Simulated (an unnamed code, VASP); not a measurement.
# Al2ZnSe4 in two plane-wave programs, part 2 of 2

Wanted: the spread between two codes on one cell, functional and k mesh. The cell is taken from a series of runs on this material, whose earlier steps may have relaxed, scaled, displaced or heated it; both programs get it as it stands.

VASP 6.6.1 and the unnamed code.

So far: The starting structure; the unnamed code: relaxation of cell and atoms, PBE with D3(BJ); VASP: relaxation of cell and atoms, PBE with D3(BJ).

### 3. VASP: relaxation of cell and atoms, PBE with D3(BJ) (continued)

Level of this step: PBE with D3(BJ); plane waves and PAW (Al, Zn, Se) (VASP).

Numbers of over 12 decimals in the logs are rounded to 6 here.

From OUTCAR (step 3):

```text
ion  position               nearest neighbor table
   1  0.750  0.250  0.500-   4 2.38   5 2.38   7 2.38   6 2.38
   2  0.500  0.500  0.000-   7 2.38   6 2.38   4 2.38   5 2.38
   3  0.000  0.000  0.000-   6 2.44   7 2.44   4 2.44   5 2.44
   4  0.380  0.390  0.510-   2 2.38   1 2.38   3 2.44
   5  0.610  0.120  0.990-   2 2.38   1 2.38   3 2.44
   6  0.880  0.870  0.490-   2 2.38   1 2.38   3 2.44
   7  0.130  0.620  0.010-   2 2.38   1 2.38   3 2.44

  LATTYP: Found a body centered tetragonal cell.
 ALAT       =     5.5030000000
 C/A-ratio  =     1.9807377794

 Subroutine GETGRP returns: Found  4 space group operations
 (whereof  4 operations were pure point group operations)

The static configuration has the point symmetry S_4 .

 Found     36 irreducible k-points:

   k-points           NKPTS =     36   k-points in BZ     NKDIM =     36   number of bands    NBANDS=     28

   dimension x,y,z NGX =    50 NGY =   50 NGZ =   50
   dimension x,y,z NGXF=   100 NGYF=  100 NGZF=  100

   ENCUT  =  500.0 eV  36.75 Ry    6.06 a.u.  12.21 12.21 12.21*2*pi/ulx,y,z

   NELECT =      42.0000    total number of electrons

 k-points in reciprocal lattice and weights: Automatic mesh
   0.00000000  0.00000000  0.00000000       0.005
   0.16666667 -0.00000000  0.00000000       0.037
   0.33333333 -0.00000000  0.00000000       0.037
   0.50000000  0.00000000  0.00000000       0.019
   0.16666667  0.16666667  0.00000000       0.037
   0.33333333  0.16666667  0.00000000       0.037
  -0.33333333 -0.16666667  0.50000000       0.037
   0.50000000  0.16666667  0.00000000       0.037
   0.50000000 -0.16666667 -0.33333333       0.037
[...]
-0.33333333 -0.33333333  0.33333333       0.009
   0.50000000  0.50000000  0.50000000       0.005

 Edisp (eV)   -2.18758

 average (electrostatic) potential at core
       1 -77.5393       2 -77.5451       3 -35.9969       4 -54.6993       5 -54.6993
       6 -54.6993       7 -54.6993

 E-fermi :   3.6442

 k-point     1 :       0.0000    0.0000    0.0000
  band No.  band energies     occupation
    ...
     17       0.7631      2.00000
     18       0.7631      2.00000
     19       2.4241      2.00000
     20       2.4943      2.00000
     21       2.4943      2.00000
     22       4.7941      0.00000
     23       5.2722      0.00000
     24       6.0673      0.00000
     25       7.6536      0.00000
     26       7.6536      0.00000
    ...

 k-point     2 :       0.1667   -0.0000    0.0000
  band No.  band energies     occupation
    ...
     17       0.7413      2.00000
     18       0.8721      2.00000
     19       1.7465      2.00000
     20       2.2922      2.00000
     21       2.4112      2.00000
     22       5.4758      0.00000
     23       5.7501      0.00000
     24       6.4363      0.00000
     25       6.9844      0.00000
     26       7.4048      0.00000
    ...

 k-point     3 :       0.3333   -0.0000    0.0000
  band No.  band energies     occupation
    ...
     17       0.6683      2.00000
     18       0.9681      2.00000
     19       1.3176      2.00000
     20       1.8602      2.00000
     21       2.2748      2.00000
     22       6.2363      0.00000
     23       6.5161      0.00000
     24       6.8092      0.00000
     25       7.0915      0.00000
     26       7.3576      0.00000
    ...

 Edisp (eV)   -2.18805

  Total       0.00025     0.00025     0.00030     0.00000     0.00000     0.00000
  in kB       0.00245     0.00245     0.00296     0.00001     0.00000     0.00000
  external pressure =        0.00 kB  Pullay stress =        0.00 kB

  energy-cutoff  :      500.00
  volume of cell :      164.95
      direct lattice vectors                 reciprocal lattice vectors
    -2.760540105  2.760540884  5.411397119     0.000000026  0.181123951  0.092397580
     2.760540105 -2.760540884  5.411397119     0.181123951 -0.000000026  0.092397580
     2.760540884  2.760540105 -5.411397119     0.181123976  0.181123925  0.000000000

 POSITION                                       TOTAL-FORCE (eV/Angst)
 -----------------------------------------------------------------------------------
      0.00000      2.76054      2.70570        -0.000000      0.000000      0.000000
      0.00000      0.00000      5.41140        -0.000000      0.000000      0.000000
      0.00000      0.00000     -0.00000        -0.000000      0.000000      0.000000
      1.48092      1.33476      1.45450         0.001717      0.003119      0.000375
      1.33476      4.04016     -1.45450         0.003119     -0.001717     -0.000375
      1.27962      1.42578      6.86589        -0.001717     -0.003119      0.000375
      1.42578     -1.27962      3.95690        -0.003119      0.001717     -0.000375
 -----------------------------------------------------------------------------------
    total drift:                               -0.000001     -0.000001     -0.000001

  FREE ENERGIE OF THE ION-ELECTRON SYSTEM (eV)
  ---------------------------------------------------
  free  energy   TOTEN  =       -30.5649882392 eV

  energy  without entropy=      -30.5649882392  energy(sigma->0) =      -30.56498824

 reached required accuracy - stopping structural energy minimisation

 total charge
# of ion       s       p       d       tot
------------------------------------------
    1        0.389   0.355   0.000   0.745
    2        0.389   0.355   0.000   0.745
    3        0.529   0.438   9.783  10.749
    4        1.452   2.433   0.029   3.915
    5        1.452   2.433   0.029   3.915
    6        1.452   2.433   0.029   3.915
    7        1.452   2.433   0.029   3.915
--------------------------------------------------
tot          7.118  10.882   9.898  27.898

[... 3 further parts left out ...]
```

CONTCAR:

```
Al2ZnSe4
   1.00000000000000
    -2.7605401052697873    2.7605408844744512    5.4113971191651418
     2.7605401052697873   -2.7605408844744512    5.4113971191651418
     2.7605408844744512    2.7605401052697873   -5.4113971191651418
  Al              Zn              Se
     2     1     4
Direct
     0.7500000000000000    0.2500000000000000    0.5000000000000000
     0.5000000000000000    0.5000000000000000    0.0000000000000000
     0.0000000000000000    0.0000000000000000    0.0000000000000000
     0.3761494090076115    0.4026227578859162    0.5099883427862363
     0.5973772421140838    0.1073655849003200    0.9735266511216953
     0.8926344150996798    0.8661610662213681    0.4900116572137637
     0.1338389337786318    0.6238505909923887    0.0264733488783047
```

The gap is read on the k-mesh alone, so it is an upper bound where the band edges lie off the mesh. The run keeps the 4 symmetry operations of its start, so it cannot find a distortion of lower symmetry.

### 4. Differences

Known differences besides the potentials themselves: the data sets hold 82 valence electrons in the unnamed code (on its default PAW (the set named soft_2) files) and 42 in VASP; the cutoff is 420 eV in the unnamed code and 500 eV in VASP; the unnamed code adds a Pulay correction to the stress that steers its cell, VASP none. Total energies have different zeros and are not compared.

Both answers:

| quantity | unnamed code | VASP | difference |
| --- | --- | --- | --- |
| volume (Å³) | 164.71 | 164.95 | -0.15 % |
| edge a after relaxation, in the typed setting (Å) | 6.672 | 6.673 | -0.01 % |

### 5. Summary of results

| Item | Value |
| --- | --- |
| difference in volume (relaxation of cell and atoms, PBE with D3(BJ)) | -0.15 % |

The difference in volume is -0.15 % (relaxation of cell and atoms, PBE with D3(BJ)), within the 1.2 % picked in this series as the mark of a large difference, as far as the stopping tolerances let one tell. The data sets hold unlike numbers of valence electrons (82 in the unnamed code and 42 in VASP), so part of the differences may come from the potentials. Such differences can come from data sets, numerical settings and the points named under the comparisons, not from the functional's error against experiment.

What the underlying runs cost (cell relaxation, PBE+D3(BJ), Al2ZnSe4, 7 atoms, k-mesh 6×6×6), on shared hosts:

| program | cutoff | hardware | wall time |
| --- | --- | --- | --- |
| VASP | 500 eV | 2 MPI ranks of Intel Xeon Platinum 8488C (Sapphire Rapids) | not given |
| unnamed code | 420 eV | 4 threads of Intel Xeon 6975P-C (Granite Rapids) | 19 s |

[Lines on the potential files, build, host, timing and source positions are cut from VASP's logs without a mark.]

[Logs are printed without paths, hosts, clocks, repeated set-up lines and the standing remarks that a program may print on its own settings, such as how far it seeks lower states.]

[Hosts, paths, dates, database ids (printed as entryN), source tags and the programs' standing remarks are cut or masked in the printed files.]

[VASP runs that did not converge can be left out without a line of their own.]
